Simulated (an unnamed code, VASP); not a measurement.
**P2W: VASP beside the unnamed code**

Aim: how closely do two programs agree when they are given the same cell, functional and k mesh?

Main program and level: unnamed code; plane waves, with VASP 6.6.1 beside it; relaxation of cell and atoms at r2SCAN.

### 1. Set-up

Symmetry: Cmc2_1, No. 36, orthorhombic system. The conventional cell has a = 3.165 Å, b = 11.160 Å, c = 4.973 Å, α = 90.00°, β = 90.00°, γ = 90.00°. Nearest to P lie 1 P at 2.15 Å and 4 W at 2.48 to 2.49 Å. P has 1 P at 2.15 Å and 3 W at 2.49 Å nearest. W has 7 P at 2.48 to 2.49 Å nearest. Farther neighbours are not listed.

### 2. The unnamed code: relaxation of cell and atoms, r2SCAN

The unnamed code runs on its default PAW (the set named soft_2) files.

The relaxed volume is the usual yardstick between codes: its relative difference is about their pressure difference at one cell divided by the bulk modulus.

input.yaml reads:

```yaml
crystal:
  lattice:
    - [1.58245, -5.57995, 0.0]
    - [1.58245, 5.57995, 0.0]
    - [0.0, 0.0, 4.9732]
  atoms:
    - { symbol: P, position: [0.5701, 0.4299, 0.1167] }
    - { symbol: P, position: [0.4299, 0.5701, 0.6167] }
    - { symbol: P, position: [0.702, 0.298, 0.8003] }
    - { symbol: P, position: [0.298, 0.702, 0.3003] }
    - { symbol: W, position: [0.90686, 0.09314, 0.0] }
    - { symbol: W, position: [0.09314, 0.90686, 0.5] }
hamiltonian:
  xc: r2scan
  pseudopotentials: { kind: paw }
kpoints:
  mp_grid: { grid: [9, 9, 6] }
scf:
  occupations: { method: gaussian, width: 0.05 }
relax:
  f_tol: 0.01
  max_steps: 60
  cell: { stress_tol: 0.05 }
output:
  forces: true
  stress: true
```

Launch:

```console
$ dft run input.yaml --threads 4 --pin off --max-ram 9216MiB --backend cpu --events-out ev --progress --plain --runs-dir out
```

Numbers of over 12 decimals in the logs are rounded to 6 here.

Log:

```text
Engine: dft, aarch64-unknown-linux-gnu
Pseudopotentials: kind: paw
Pseudopotential: P, paw, valence charge 5, recommended cutoff 500 eV (meta_gga), P.paw
Pseudopotential: W, paw, valence charge 14, recommended cutoff 500 eV (meta_gga), W.paw
Functional definition: r2SCAN
  parameter k0 = 0.174
  parameter k1 = 0.065
  parameter a1 = 4.9479
  exchange = r2scan_x(k0 = k0, k1 = k1, a1 = a1)
  correlation = r2scan_c
Crystal: 6 atoms, lattice volume = 87.827 Å³
Basis set: ecut = 500 eV, 2207 PW (Γ), exchange–correlation on 180×180×160 points (64 copies of the dense FFT grid, shifted against one another)
Bands: 30, of which v1, the nominal top of the filled ones, is band 24 counted from 1 (23 counted from 0)
Symmetry: 4 space group operations
Space group: Cmc21 (ITA 36), of the structure as read, at distance tolerance 4.4e-5 Å
k-points: 100 of 486 (time reversal used)
Non-local potential: P, projectors of the file, l = 0: 2, l = 1: 2, l = 2: 2
Non-local potential: W, projectors of the file, l = 0: 3, l = 1: 2, l = 2: 2, l = 3: 1
PAW form: soft (Blöchl's): semilocal exchange-correlation on the pseudo side does not see the compensation charge
PAW frozen core: P, regenerated for the run's functional (the file was generated under x = pbe(κ = 0.804, μ = 0.219515), c = pbe(β = 0.066725))
PAW frozen core: W, regenerated for the run's functional (the file was generated under x = pbe(κ = 0.804, μ = 0.219515), c = pbe(β = 0.066725))
PAW one-centre angular grid: P, 302 points (default); XC on 160 Gauss nodes
PAW one-centre angular grid: W, 590 points (default); XC on 160 Gauss nodes
Initial density: superposition of atomic densities (neutral atoms: chi_scale 0, normalization atom), corrected by the library's trained network
Initial wavefunctions: pseudopotential atomic-orbital guess
Functional: x = r2scan, c = r2scan; τ floored in thin density (d = 2e-4 eV/Å³)
SCF iter   1: F=—  HF=-23833.553954 eV  |F-HF|=—  |Δ(HF+E_count)|=         —  Δρ=1.17e-2  dr2=1.57e-1  dr2_τ=1.71e-1  ethr=1.77e-3  ⟨swp⟩=6.6  Hψ=15018  notcnv=0
preconditioner: auto → Resta (q_TF=auto, 2.467 Å⁻¹)  ε∞=8.0  [insulator: Δε(μ)=0.061 eV  Ē_g=8.449 eV  σ=0.050 eV  W_gap=0.61  n_scr=22 (ndim 8)  ℏωp=22.4 eV  f_vac=0.000  D(μ)=0.95/eV (n_scr^D=4)  ε∞_Penn≈8.0]
SCF iter   2: F=—  HF=-23833.677576 eV  |F-HF|=—  |Δ(HF+E_count)|=   1.24e-1  Δρ=5.13e-3  dr2=1.20e-2  dr2_τ=4.79e-3  ethr=3.26e-4  ⟨swp⟩=2.1  Hψ=5470  notcnv=0  defer=145
SCF iter   3: F=—  HF=-23833.683835 eV  |F-HF|=—  |Δ(HF+E_count)|=   6.26e-3  Δρ=3.01e-3  dr2=3.96e-3  dr2_τ=3.12e-4  ethr=2.50e-5  ⟨swp⟩=2.0  Hψ=4456  notcnv=0  defer=45
automatic band count: iteration 3 solves 29 bands in place of 30: the levels show a gap, and the empty bands left out lie too high to hold charge; the band table lists the bands solved (type scf.n_extra_bands for more)
SCF iter   4: F=—  HF=-23833.686847 eV  |F-HF|=—  |Δ(HF+E_count)|=   3.01e-3  Δρ=3.07e-4  dr2=7.71e-5  dr2_τ=7.40e-6  ethr=8.26e-6  ⟨swp⟩=2.2  Hψ=4590  notcnv=0  defer=45
SCF iter   5: F=—  HF=-23833.686874 eV  |F-HF|=—  |Δ(HF+E_count)|=   2.69e-5  Δρ=8.12e-5  dr2=5.49e-6  dr2_τ=5.56e-7  ethr=1.61e-7  ⟨swp⟩=2.2  Hψ=4444  notcnv=0  defer=45
SCF iter   6: F=—  HF=-23833.686878 eV  |F-HF|=—  |Δ(HF+E_count)|=   4.19e-6  Δρ=1.58e-5  dr2=2.10e-7  dr2_τ=2.88e-8  ethr=1.14e-8  ⟨swp⟩=2.0  Hψ=4452  notcnv=0  defer=45
SCF iter   7: F=-23833.686878 eV  HF=-23833.686878 eV  |F-HF|=4.13e-9  |Δ(HF+E_count)|=   1.38e-7  Δρ=2.69e-6  dr2=3.92e-9  dr2_τ=4.18e-10  ethr=2.08e-10  ⟨swp⟩=4.9  Hψ=10805  notcnv=0
SCF 1 converged in 7 iterations: F = -23833.686878 eV  dr2 = 3.92e-9
  greatest PAW one-centre occupation: 0.999 electrons in one spin orbital (limit 2), on the W atom at site 5 (counted from 0), in its partial waves of l = 0
relax step   1: F+E_penalty+E_count = -23833.68687799 eV  Δ(F+E_penalty+E_count) = +0.000e0 eV  max|allowed force component| = 1.474e-1 eV/Å  Δτ_max = 0.0000 Å  P = +1.593 GPa  Ω = 87.827 Å³  (7 SCF iters, dr2 threshold 1.00e-7 eV, accepted)
[...]
relax step   2: F+E_penalty+E_count = -23833.67453948 eV  Δ(F+E_penalty+E_count) = +1.234e-2 eV  max|allowed force component| = 2.476e-1 eV/Å  Δτ_max = 0.0361 Å  P = -0.918 GPa  Ω = 89.484 Å³  energy of the carried Pulay correction = -4.947e-4 eV  (6 SCF iters, dr2 threshold 6.00e-7 eV, rejected (line search))
[...]
relax step   3: F+E_penalty+E_count = -23833.69514344 eV  Δ(F+E_penalty+E_count) = -8.265e-3 eV  max|allowed force component| = 2.566e-2 eV/Å  Δτ_max = 0.0148 Å  P = +0.139 GPa  Ω = 88.648 Å³  energy of the carried Pulay correction = -2.464e-4 eV  (8 SCF iters, accepted)
[...]
relax step   4: F+E_penalty+E_count = -23833.69519942 eV  Δ(F+E_penalty+E_count) = -5.598e-5 eV  max|allowed force component| = 1.663e-2 eV/Å  Δτ_max = 0.0006 Å  P = +0.053 GPa  Ω = 88.679 Å³  energy of the carried Pulay correction = -2.557e-4 eV  (4 SCF iters, dr2 threshold 1.60e-7 eV, accepted)
[...]
relax step   5: F+E_penalty+E_count = -23833.69521896 eV  Δ(F+E_penalty+E_count) = -1.954e-5 eV  max|allowed force component| = 1.476e-3 eV/Å  Δτ_max = 0.0007 Å  P = -0.000 GPa  Ω = 88.699 Å³  energy of the carried Pulay correction = -2.615e-4 eV  (4 SCF iters, dr2 threshold 2.73e-8 eV, accepted)
[...]
relax step   6: F+E_penalty+E_count = -23833.69548808 eV  Δ(F+E_penalty+E_count) = -2.691e-4 eV  max|allowed force component| = 1.493e-3 eV/Å  Δτ_max = 0.0000 Å  P = +0.000 GPa  Ω = 88.699 Å³  stress off target by 7.38e-3 GPa  SCF on the basis re-selected at this cell (its energy is not comparable with the rows above)  (5 SCF iters)
basis re-selected at this cell: Δ(F+E_penalty+E_count) = -2.691e-4 eV, ΔP = +0.001 GPa vs the last step (what re-selecting the basis moved, of the pressure what is left beyond the Pulay correction that the steps carried, after the strain that the cell walked since its last selection, with what the two solves' SCF thresholds leave and, on support functions, any second-order correction that the steps lacked; it is no m [...]
SCF converged after 5 iterations
Free energy (F): -23833.695488 eV
Harris-Foulkes:  -23833.695488 eV  (|F-HF|=1.46e-11)
Internal energy: -23833.694052 eV  (E = F + TS)
E sigma→0 (E₀):  -23833.694770 eV
Entropy (-TS):   -0.001436 eV (-0.239 meV/atom)
Fermi energy:    15.268375 eV
--- Per-component energies (eV) ---
  E_band       = -239.663355
  E_kinetic    = 1198.120591
  E_local      = -2124.977505  (includes V_loc(G=0)·N_el)
  E_nonlocal   = 134.297033
  E_hartree    = 801.349654
  E_xc         = -738.038761
  E_vxc        = -789.891548  (∫ρ·V_xc dr)
  E_paw        = -19490.253808  (= ΣΔE_a)
  E_vpaw       = -299.144851  (= ΣTr[D̂ρ^β])
  E_aug_tail   = -0.000090  (compensation charges beyond the density's cutoff)
  E_vtau       = 39.233722  (kinetic-family band-sum trace: ∫τ·v_τ [+ j·A + Jᵃ·Aᵃ] dr)
  E_ewald      = -3612.651900
  E_core_change = -1.539266  (= ΣΔE_core)
  E_smearing   = -0.001436  (= −TS)
  E_closure    = 0.000000  (closes the sum)
  Σ components = -23833.695488   (vs F -23833.695488, Δ=0.00e0)
--- Forces (eV/Å), atoms counted from 1 ---
  atom   1  P      0.00000000     0.00009499     0.00149248
  atom   2  P      0.00000000    -0.00009499     0.00149248
  atom   3  P      0.00000000    -0.00035582    -0.00044171
  atom   4  P      0.00000000     0.00035582    -0.00044171
  atom   5  W      0.00000000     0.00110731    -0.00105258
  atom   6  W     -0.00000000    -0.00110731    -0.00105258
  max |Σ_I F_I| component: 3.64e-6 eV/Å
--- Stress (GPa, compression-positive) ---
       -0.006619       0.000000      -0.000000
        0.000000       0.000221       0.000000
       -0.000000       0.000000       0.007375
  P = ⅓ Tr σ = 0.0003 GPa (0.003 kbar)
--- Relaxed structure (5 steps of the walk, 4 accepted, 1 SCFs on fresh bases) ---
  F+E_penalty+E_count = -23833.69548808 eV   max|allowed force component| = 1.493e-3 eV/Å   (the final SCF, on the basis selected at the relaxed cell)
  cell:  # Å, volume = 88.6987 Å³
    - [1.592403, -5.586933, 2.2800248120227716e-18]
    - [1.592403, 5.586933, 2.2800248120227724e-18]
    - [7.16548351932235e-18, 0, 4.984948]
  atoms:
    - { symbol: P, position: [0.569249, 0.430751, 0.117539] }
    - { symbol: P, position: [0.430751, 0.569249, 0.617539] }
    - { symbol: P, position: [0.700699, 0.299301, 0.800335] }
    - { symbol: P, position: [0.299301, 0.700699, 0.300335] }
    - { symbol: W, position: [0.906588, 0.093412, -0.000874741] }
    - { symbol: W, position: [0.093412, 0.906588, 0.499125] }
```

Elapsed: 1.9 min, on 4 threads of Arm Neoverse N1, shared host; peak memory 0.81 GiB.

### 3. VASP: relaxation of cell and atoms, r2SCAN

The same cell, functional, mesh and smearing now go to VASP, with its own data sets and cutoff.

Lines of VASP's logs that name or quote its potential files are left out.

INCAR reads:

```
SYSTEM = P2W
PREC = Accurate
ENCUT = 400
EDIFF = 1E-06
NELM = 100
ISMEAR = 0
SIGMA = 0.05
LREAL = .FALSE.
ALGO = Normal
METAGGA = R2SCAN
LASPH = .TRUE.
NBANDS = 22
LORBIT = 11
LWAVE = .FALSE.
LCHARG = .FALSE.
KPAR = 4
IBRION = 2
NSW = 60
ISIF = 3
EDIFFG = -0.01
```

POSCAR reads:

```
P2W
1.0
    1.5824500000     -5.5799500000      0.0000000000
    1.5824500000      5.5799500000      0.0000000000
    0.0000000000      0.0000000000      4.9732000000
P W
4 2
Direct
    0.5701000000      0.4299000000      0.1167000000
    0.4299000000      0.5701000000      0.6167000000
    0.7020000000      0.2980000000      0.8003000000
    0.2980000000      0.7020000000      0.3003000000
    0.9068600000      0.0931400000      0.0000000000
    0.0931400000      0.9068600000      0.5000000000
```

KPOINTS reads:

```
Automatic mesh
0
Gamma
9 9 6
0 0 0
```

Potentials, in the order of the species: P and W (PBE family, release 64).

Launch:

```console
$ mpirun -np 4 vasp_std
```

Log:

```text
[banner, memory and clock lines left out]
running    4 mpi-ranks, on    1 nodes
 distrk:  each k-point on    1 cores,    4 groups
 distr:  one band on    1 cores,    1 groups

 POSCAR found type information on POSCAR P W
 POSCAR found :  2 types and       6 ions
|                                                                             |
|               ----> ADVICE to this user running VASP <----                  |
|                                                                             |
|     You enforced a specific xc type in the INCAR file but a different       |
|     [... a line on the potential file left out ...]
|     I HOPE YOU KNOW WHAT YOU ARE DOING!                                     |
|                                                                             |

 LDA part: xc-table for (None), standard interpolation
 POSCAR, INCAR and KPOINTS ok, starting setup
 FFT: planning ... GRIDC
 FFT: planning ... GRID_SOFT
 FFT: planning ... GRID
 WAVECAR not read
 entering main loop
       N       E                     dE             d eps       ncg     rms          rms(c)
DAV:   1     0.610041130927E+01    0.61004E+01   -0.12450E+04  4400   0.109E+03
DAV:   2    -0.137052708165E+03   -0.14315E+03   -0.13482E+03  5754   0.246E+02
DAV:   3    -0.145156071057E+03   -0.81034E+01   -0.78016E+01  6058   0.529E+01
DAV:   4    -0.145347893834E+03   -0.19182E+00   -0.19062E+00  5922   0.885E+00
DAV:   5    -0.145352590640E+03   -0.46968E-02   -0.46918E-02  6014   0.118E+00    0.338E+01
DAV:   6    -0.141289597551E+03    0.40630E+01   -0.66018E+00  6508   0.130E+01    0.160E+01
DAV:   7    -0.141291982899E+03   -0.23853E-02   -0.12288E+00  5900   0.741E+00    0.953E+00
DAV:   8    -0.141263420108E+03    0.28563E-01   -0.22948E-01  6236   0.314E+00    0.892E-01
DAV:   9    -0.141263378362E+03    0.41746E-04   -0.15112E-02  5528   0.810E-01    0.604E-01
DAV:  10    -0.141264099400E+03   -0.72104E-03   -0.27989E-03  6052   0.312E-01    0.294E-01
DAV:  11    -0.141264094589E+03    0.48113E-05   -0.22407E-04  5414   0.933E-02    0.207E-01
DAV:  12    -0.141264149181E+03   -0.54592E-04   -0.87434E-05  6324   0.677E-02    0.248E-02
DAV:  13    -0.141264147456E+03    0.17247E-05   -0.66451E-06  5510   0.186E-02    0.102E-02
DAV:  14    -0.141264147222E+03    0.23400E-06   -0.12359E-06  3838   0.792E-03
   1 F= -.14126415E+03 E0= -.14126340E+03  d E =-.141264E+03
[...]
2 F= -.14126788E+03 E0= -.14126718E+03  d E =-.373727E-02
[...]
3 F= -.14126812E+03 E0= -.14126740E+03  d E =-.396898E-02
[...]
4 F= -.14126898E+03 E0= -.14126828E+03  d E =-.866148E-03
[...]
5 F= -.14126934E+03 E0= -.14126863E+03  d E =-.122568E-02
[...]
6 F= -.14126964E+03 E0= -.14126891E+03  d E =-.300144E-03
[...]
7 F= -.14126966E+03 E0= -.14126894E+03  d E =-.321734E-03
 curvature:  -0.49 expect dE=-0.502E-04 dE for cont linesearch -0.928E-08
 trial: gam= 0.10119 g(F)=  0.685E-04 g(S)=  0.332E-04 ort =-0.489E-05 (trialstep = 0.857E+00)
 search vector abs. value=  0.114E-03
 bond charge predicted
       N       E                     dE             d eps       ncg     rms          rms(c)
DAV:   1    -0.141269711684E+03   -0.47658E-04   -0.42819E-03  4412   0.357E-01    0.250E-02
DAV:   2    -0.141269718503E+03   -0.68188E-05   -0.11325E-04  6080   0.677E-02    0.120E-02
DAV:   3    -0.141269717811E+03    0.69165E-06   -0.58032E-06  5524   0.149E-02
   8 F= -.14126972E+03 E0= -.14126898E+03  d E =-.541978E-04
 trial-energy change:   -0.000054  1 .order   -0.000056   -0.000087   -0.000025
 step:   1.1976(harm=  1.1976)  dis= 0.00090  next Energy=  -141.269724 (dE=-0.606E-04)
 reached required accuracy - stopping structural energy minimisation
```

(Continued in part 2 of 2.)

[Lines on the potential files, build, host, timing and source positions are cut from VASP's logs without a mark.]

[Logs are printed without paths, hosts, clocks, repeated set-up lines and the standing remarks that a program may print on its own settings, such as how far it seeks lower states.]

[Hosts, paths, dates, database ids (printed as entryN), source tags and the programs' standing remarks are cut or masked in the printed files.]
